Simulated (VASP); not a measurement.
# TbCu2S2 (P-3m1) in VASP: reference runs

Reference runs on TbCu2S2: the cell as given and a disturbed copy.

All numbers are computed with VASP 6.6.1; they aren't measurements. Logs are shortened: lines on timing, memory, paths and dates and some standing lists are left out, and cuts for length are marked.

**1. The crystal as given**

It takes space group P-3m1 (No. 164, trigonal). Conventional cell: a = 3.954 Å, b = 3.954 Å, c = 6.372 Å, α = 90.00°, β = 90.00°, γ = 120.00°. Around Tb (site symmetry -3m) lie 6 S at 2.86 Å and 6 Cu at 3.10 Å. Cu (site symmetry 3m) is surrounded by 4 S at 2.31 to 2.55 Å. S (site symmetry 3m) is surrounded by 4 Cu at 2.31 to 2.55 Å.

The cell comes from a database or a generator and needn't be the stable form of this composition.

**2. Single point, PBE, collinear spin, ferromagnetic start**

Contents of INCAR:

```
PREC = Accurate
ENCUT = 520
EDIFF = 1E-7
ISMEAR = -1
SIGMA = 0.05
LREAL = False
LASPH = True
NELM = 120
ALGO = Normal
ISIF = 2
LWAVE = False
LCHARG = True
ISPIN = 2
MAGMOM = 6 0.6 0.6 0 0
LORBIT = 11
LMAXMIX = 6
GGA = PE
LELF = True
LVHAR = True
NBANDS = 38
```

Contents of KPOINTS:

```
regular mesh
0
Gamma
  8 8 4
```

Contents of POSCAR:

```
TbCu2S2
1.0
    3.9539534722      0.0000000000      0.0000000000
   -1.9769767361      3.4242241523      0.0000000000
    0.0000000000      0.0000000000      6.3718870000
Tb Cu S
1 2 2
Direct
    0.0000000000      0.0000000000      0.0000000000
    0.3333333333      0.6666666667      0.3285090000
    0.6666666667      0.3333333333      0.6714910000
    0.3333333333      0.6666666667      0.7294860000
    0.6666666667      0.3333333333      0.2705140000
```

Potentials or basis: VASP PAW PBE potentials, release 64 (Tb, Cu, S).

On the command line:

```
> cat potpaw_PBE.64/Tb/POTCAR potpaw_PBE.64/Cu/POTCAR potpaw_PBE.64/S/POTCAR > POTCAR
> mpirun -np 1 vasp_std > vasp.out
```

OUTCAR:

```text
PREC = Accurate
   ENCUT = 520
   EDIFF = 1E-7
   ISMEAR = -1
   LREAL = False
   LASPH = True
   NELM = 120
   ISIF = 2
   ISPIN = 2
   LORBIT = 11
   GGA = PE

 ion  position               nearest neighbor table
   1  0.000  0.000  0.000-   4 2.86   5 2.86   4 2.86   5 2.86   5 2.86   4 2.86   2 3.10   3 3.10
                             2 3.10   3 3.10   2 3.10   3 3.10
   2  0.333  0.667  0.329-   5 2.31   5 2.31   5 2.31   4 2.55   1 3.10   1 3.10   1 3.10
   3  0.667  0.333  0.671-   4 2.31   4 2.31   4 2.31   5 2.55   1 3.10   1 3.10   1 3.10
   4  0.333  0.667  0.729-   3 2.31   3 2.31   3 2.31   2 2.55   1 2.86   1 2.86   1 2.86
   5  0.667  0.333  0.271-   2 2.31   2 2.31   2 2.31   3 2.55   1 2.86   1 2.86   1 2.86

  LATTYP: Found a hexagonal cell.
 ALAT       =     3.9539534722
 C/A-ratio  =     1.6115230098

  Lattice vectors:

 A1 = (   3.9539534722,   0.0000000000,   0.0000000000)
 A2 = (  -1.9769767361,   3.4242241523,   0.0000000000)
 A3 = (   0.0000000000,   0.0000000000,   6.3718870000)

Analysis of symmetry for initial positions (statically):
=====================================================================
 Subroutine PRICEL returns:
 Original cell was already a primitive cell.

 Routine SETGRP: Setting up the symmetry group for a
 hexagonal supercell.

 Subroutine GETGRP returns: Found 12 space group operations
 (whereof 12 operations were pure point group operations)
 out of a pool of 24 trial point group operations.

The static configuration has the point symmetry D_3d.

Analysis of symmetry for dynamics (positions and initial velocities):
=====================================================================
 Subroutine PRICEL returns:
 Original cell was already a primitive cell.

 Routine SETGRP: Setting up the symmetry group for a
 hexagonal supercell.

 Subroutine GETGRP returns: Found 12 space group operations
 (whereof 12 operations were pure point group operations)
 out of a pool of 24 trial point group operations.

The dynamic configuration has the point symmetry D_3d.

Analysis of structural, dynamic, and magnetic symmetry:
=====================================================================
 Subroutine PRICEL returns:
 Original cell was already a primitive cell.

 Routine SETGRP: Setting up the symmetry group for a
 hexagonal supercell.

 Subroutine GETGRP returns: Found 12 space group operations
 (whereof 12 operations were pure point group operations)
 out of a pool of 24 trial point group operations.

The overall configuration has the point symmetry D_3d.

 Subroutine INISYM returns: Found 12 space group operations
 (whereof 12 operations are pure point group operations),
 and found     1 'primitive' translations

----------------------------------------------------------------------------------------

                                     Primitive cell

  volume of cell :      86.2704

  direct lattice vectors                    reciprocal lattice vectors
     3.953953472  0.000000000  0.000000000     0.252911423  0.146018478  0.000000000
    -1.976976736  3.424224152  0.000000000     0.000000000  0.292036957  0.000000000
     0.000000000  0.000000000  6.371887000     0.000000000  0.000000000  0.156939381

  length of vectors
     3.953953472  3.953953472  6.371887000     0.292036957  0.292036957  0.156939381

  position of ions in fractional coordinates (direct lattice)
     0.000000000  0.000000000  0.000000000
     0.333333333  0.666666667  0.328509000
     0.666666667  0.333333333  0.671491000
     0.333333333  0.666666667  0.729486000
     0.666666667  0.333333333  0.270514000

  ion indices of the primitive-cell ions
   primitive index   ion index
                 1           1
                 2           2
                 3           3
                 4           4
                 5           5

----------------------------------------------------------------------------------------

 KPOINTS: regular mesh

Automatic generation of k-mesh.
 Grid dimensions read from file:
 generate k-points for:    8    8    4

 Generating k-lattice:

  Cartesian coordinates                     Fractional coordinates (reciprocal lattice)
     0.031613928  0.018252310  0.000000000     0.125000000  0.000000000  0.000000000
     0.000000000  0.036504620  0.000000000     0.000000000  0.125000000  0.000000000
     0.000000000  0.000000000  0.039234845     0.000000000  0.000000000  0.250000000

  Length of vectors
     0.036504620  0.036504620  0.039234845

  Shift w.r.t. Gamma in fractional coordinates (k-lattice)
     0.000000000  0.000000000  0.000000000

 Subroutine IBZKPT returns following result:
 ===========================================

 Found     35 irreducible k-points:

 Following reciprocal coordinates:
            Coordinates               Weight
  0.000000  0.000000  0.000000      1.000000
  0.125000  0.000000  0.000000      6.000000
  0.250000  0.000000  0.000000      6.000000
  0.375000 -0.000000  0.000000      6.000000
  0.500000  0.000000  0.000000      3.000000
  0.125000  0.125000  0.000000      6.000000
[... 16 lines left out ...]
 -0.125000  0.500000  0.250000     12.000000
  0.250000  0.250000  0.250000     12.000000
 [... further k-points ...]
   k-points           NKPTS =     35   k-points in BZ     NKDIM =     35   number of bands    NBANDS=     38
   number of dos      NEDOS =    301   number of ions     NIONS =      5
   total plane-waves  NPLWV =  43200
   dimension x,y,z NGX =    30 NGY =   30 NGZ =   48
   dimension x,y,z NGXF=    60 NGYF=   60 NGZF=   96
   ions per type =               1   2   2
   NGX,Y,Z   is equivalent  to a cutoff of  12.61, 12.61, 12.52 a.u.
   NGXF,Y,Z  is equivalent  to a cutoff of  25.23, 25.23, 25.05 a.u.
 SYSTEM =  unknown system
   PREC   = accura    normal or accurate (medium, high low for compatibility)
   ISTART =      0    job   : 0-new  1-cont  2-samecut
   ICHARG =      2    charge: 1-file 2-atom 10-const
   ISPIN  =      2    spin polarized calculation?
   LNONCOLLINEAR =      F non collinear calculations
   LSORBIT =      F    spin-orbit coupling
   LASPH  =      T    aspherical Exc in radial PAW
   ENCUT  =  520.0 eV  38.22 Ry    6.18 a.u.   7.35  7.35 11.85*2*pi/ulx,y,z
   NELM   =    120;   NELMIN=  2; NELMDL= -5     # of ELM steps
   EDIFF  = 0.1E-06   stopping-criterion for ELM
   LREAL  =      F    real-space projection
   EDIFFG = 0.1E-05   stopping-criterion for IOM
   NSW    =      0    number of steps for IOM
   IBRION =     -1    ionic relax: 0-MD 1-quasi-New 2-CG
   NFREE  =      0    steps in history (QN), initial steepest desc. (CG)
   ISIF   =      2    stress and relaxation
   ISYM   =      2    0-nonsym 1-usesym 2-fastsym
   POTIM  = 0.5000    time-step for ionic-motion
   TEBEG  =    0.0;   TEEND  =   0.0 temperature during run
   PSTRESS=    0.0 pullay stress
   NELECT =      53.0000    total number of electrons
   NUPDOWN=      -1.0000    fix difference up-down
   EMIN   =  10.00;   EMAX   =-10.00  energy-range for DOS
   EFERMI =   0.00;   METHOD = LEGACY
   ISMEAR =    -1;   SIGMA  =   0.05  broadening in eV -4-tet -1-fermi 0-gaus
   EFERMI_NEDOS =   21; number of points for ismear=-14 and -15
   IALGO  =     38    algorithm
   IMIX   =      4    mixing-type and parameters
     AMIX     =   0.40;   BMIX     =  1.00
     AMIX_MAG =   1.60;   BMIX_MAG =  1.00
  volume/ion in A,a.u.               =      17.25       116.44
  Fermi-wavevector in a.u.,A,eV,Ry     =   1.391702  2.629935 26.352225  1.936834
  Thomas-Fermi vector in A             =   2.515515
   LORBIT       =     11    0 simple, 1 ext, 2 COOP (PROOUT), +10 PAW based schemes
   GGA     = PE    functional components
   LHFCALC =     F    Hartree Fock is set to
   AEXX    =    0.0000 exact exchange contribution
   IVDW    =     0    specifies the selected vdW correction
   LEPSILON=     F    determine dielectric tensor
   LRPA    =     F    only Hartree local field effects (RPA)
 spin polarized calculation
  energy-cutoff  :      520.00
  volume of cell :       86.27
 maximum number of plane-waves:      2352
 NGX is ok and might be reduce to    30
   NGX = 15   NGY = 15   NGZ = 23

 number of electron      52.9999994 magnetization       5.4868331

 Free energy of the ion-electron system (eV)
  ---------------------------------------------------
  ext. energy  EPLUGINS =         0.00000000
  ---------------------------------------------------
  free energy    TOTEN  =       -29.61901000 eV

  energy without entropy =      -29.55393437  energy(sigma->0) =      -29.58647219

 E-fermi :   7.0579     XC(G=0): -11.0119

 val. band max:        7.0543343795   @ k =   0.1250   0.0000   0.5000
 cond. band min:       7.0591664459   @ k =   0.2500   0.1250   0.0000
 fundamental gap:      0.0048320665
 Fermi energy:         7.0579439377

 spin component 1

 k-point     1 :       0.0000    0.0000    0.0000
  band No.  band energies     occupation
      1     -39.2195      1.00000
      2     -16.0834      1.00000
      3     -15.9099      1.00000
      4     -15.9099      1.00000
      5      -8.5213      1.00000
      6      -7.4192      1.00000
[... 30 lines left out ...]
     37      11.3243      0.00000
     38      11.3243      0.00000

 k-point     2 :       0.1250    0.0000    0.0000
  band No.  band energies     occupation
      1     -39.2178      1.00000
      2     -16.0700      1.00000
      3     -15.9556      1.00000
      4     -15.9191      1.00000
      5      -8.4010      1.00000
      6      -7.4211      1.00000
[... 30 lines left out ...]
     37      11.4534      0.00000
     38      12.0269      0.00000
[... 859 lines left out ...]
     37      12.0292      0.00000
     38      12.5276      0.00000

 k-point    24 :       0.2500    0.2500    0.2500
  band No.  band energies     occupation
      1     -39.2075      1.00000
      2     -16.1498      1.00000
      3     -16.0335      1.00000
      4     -15.9898      1.00000
      5      -7.6299      1.00000
      6      -7.4094      1.00000
[... 30 lines left out ...]
     37      12.0999      0.00000
     38      12.3927      0.00000

 [... further k-points ...]

 spin component 2

 k-point     1 :       0.0000    0.0000    0.0000
  band No.  band energies     occupation
      1     -36.7500      1.00000
      2     -14.4362      1.00000
      3     -14.1440      1.00000
      4     -14.1440      1.00000
      5      -8.5265      1.00000
      6      -7.3511      1.00000
[... 30 lines left out ...]
     37      11.4555      0.00000
     38      11.4555      0.00000

 k-point     2 :       0.1250    0.0000    0.0000
  band No.  band energies     occupation
      1     -36.7477      1.00000
      2     -14.4157      1.00000
      3     -14.2070      1.00000
      4     -14.1557      1.00000
      5      -8.3972      1.00000
      6      -7.3643      1.00000
[... 30 lines left out ...]
     37      11.5915      0.00000
     38      12.1529      0.00000
[... 859 lines left out ...]
     37      12.2928      0.00000
     38      12.9412      0.00000

 k-point    24 :       0.2500    0.2500    0.2500
  band No.  band energies     occupation
      1     -36.7342      1.00000
      2     -14.4660      1.00000
      3     -14.3143      1.00000
      4     -14.2854      1.00000
      5      -7.6163      1.00000
      6      -7.3893      1.00000
[... 30 lines left out ...]
     37      12.4363      0.00000
     38      12.7730      0.00000

 [... further k-points ...]

------------------------ aborting loop because EDIFF is reached ----------------------------------------

  FORCE on cell =-STRESS in cart. coord.  units (eV):
  Direction    XX          YY          ZZ          XY          YZ          ZX
  --------------------------------------------------------------------------------------
  -------------------------------------------------------------------------------------
  Total        0.6960278      0.6960278      0.9791291      0.0000000      0.0000000     -0.0000000
  in kB       12.9263340     12.9263340     18.1839710      0.0000000      0.0000000     -0.0000000
  external PRESSURE =      14.6788797 kB  Pullay stress =       0.0000000 kB

 VOLUME and BASIS-vectors are now :
 -----------------------------------------------------------------------------
  energy-cutoff  :      520.00
  volume of cell :       86.27
      direct lattice vectors                 reciprocal lattice vectors
     3.953953472  0.000000000  0.000000000     0.252911423  0.146018478  0.000000000
    -1.976976736  3.424224152  0.000000000     0.000000000  0.292036957  0.000000000
     0.000000000  0.000000000  6.371887000     0.000000000  0.000000000  0.156939381

 POSITION                                       TOTAL-FORCE (eV/Angst)
 -----------------------------------------------------------------------------------
      0.00000      0.00000      0.00000         0.000000      0.000000      0.000000
     -0.00000      2.28282      2.09322         0.000000      0.000000      0.204918
      1.97698      1.14141      4.27866        -0.000000      0.000000     -0.204918
     -0.00000      2.28282      4.64820         0.000000     -0.000000      0.121420
      1.97698      1.14141      1.72368        -0.000000      0.000000     -0.121420
 -----------------------------------------------------------------------------------
    total drift:                               -0.000000      0.000000      0.000000

  FREE ENERGIE OF THE ION-ELECTRON SYSTEM (eV)
  ---------------------------------------------------
  free  energy   TOTEN  =       -29.6190100026 eV

  energy  without entropy=      -29.5539343699  energy(sigma->0) =      -29.58647219

 total charge

# of ion       s       p       d       f       tot
--------------------------------------------------
    1        2.020   5.646   0.461   8.266  16.393
    2        0.375   0.357   9.263   0.000   9.996
    3        0.375   0.357   9.263   0.000   9.996
    4        1.309   2.406   0.000   0.000   3.715
    5        1.309   2.406   0.000   0.000   3.715
--------------------------------------------------
tot          5.388  11.173  18.988   8.266  43.815

 magnetization (x)

# of ion       s       p       d       f       tot
--------------------------------------------------
    1       -0.006  -0.055   0.027   5.510   5.476
    2       -0.006  -0.003  -0.008   0.000  -0.018
    3       -0.006  -0.003  -0.008   0.000  -0.018
    4       -0.002  -0.013   0.000   0.000  -0.016
    5       -0.002  -0.013   0.000   0.000  -0.016
--------------------------------------------------
tot         -0.023  -0.088   0.010   5.510   5.410
```

Wall time 6.7 min (1 thread of Intel Xeon Platinum 8559C (Emerald Rapids), shared host); peak memory 0.38 GiB.

What came out:

* Free energy: -29.6190 eV
* Pressure: 1.5 GPa
* Largest force: 0.205 eV/Å
* Band gap on the k mesh: none (metal or under the smearing width)
* Net moment: 5.49 μB per cell
* Site moments: Tb +5.48; Cu -0.02; S -0.02 μB
* Valence electrons inside the program's atomic spheres: Tb 16.39; Cu 10.00; S 3.71

Forces on the atoms (eV/Å):
```
Tb   0.000  0.000  0.000
Cu   0.000  0.000  0.205
Cu   0.000  0.000 -0.205
S    0.000  0.000  0.121
S    0.000  0.000 -0.121
```

Stress tensor (GPa, compression positive):
```
1.29 0.00 0.00
0.00 1.29 0.00
0.00 0.00 1.82
```

Levels at points of the mesh, in eV from the Fermi level:
Spin up:
| k point | band 27 | band 28 | band 29 | band 30 | band 31 | band 32 |
| --- | --- | --- | --- | --- | --- | --- |
| (0.00, 0.00, 0.00) | -1.67 | -1.17 | -1.17 | -0.28 | 0.43 | 0.92 |
| (0.50, 0.00, 0.00) | -3.05 | -2.94 | -2.67 | -0.27 | 2.32 | 2.72 |
| (0.00, 0.00, 0.50) | -1.90 | -1.55 | -1.55 | -0.22 | 1.04 | 1.12 |
| (0.50, 0.00, 0.50) | -3.07 | -2.33 | -1.81 | -0.60 | 1.50 | 1.89 |
Spin down:
```csv
k point,band 20,band 21,band 22,band 23,band 24,band 25,band 26,band 27,band 28,band 29
"(0.00, 0.00, 0.00)",-1.97,-1.42,-1.42,-0.34,-0.23,0.18,0.18,0.55,0.68,0.76
"(0.50, 0.00, 0.00)",-3.16,-3.03,-2.66,-0.14,-0.06,0.07,0.08,0.55,0.64,0.71
"(0.00, 0.00, 0.50)",-1.85,-1.74,-1.74,-0.30,-0.03,0.11,0.11,0.68,0.77,0.77
"(0.50, 0.00, 0.50)",-3.07,-2.46,-2.01,-0.42,-0.10,0.08,0.10,0.57,0.59,0.70
```

Caveat: the magnetic or orbital state may not be the lowest; spin-orbit coupling is left out, which moves the levels of the heavy elements; without U or exact exchange the f levels are misplaced, which can close gaps and shift moments and volumes. With open d or f shells a metallic result of PBE can be an artefact of self-interaction; +U or a hybrid may open a gap.

(Part 1 of 2 ends here.)
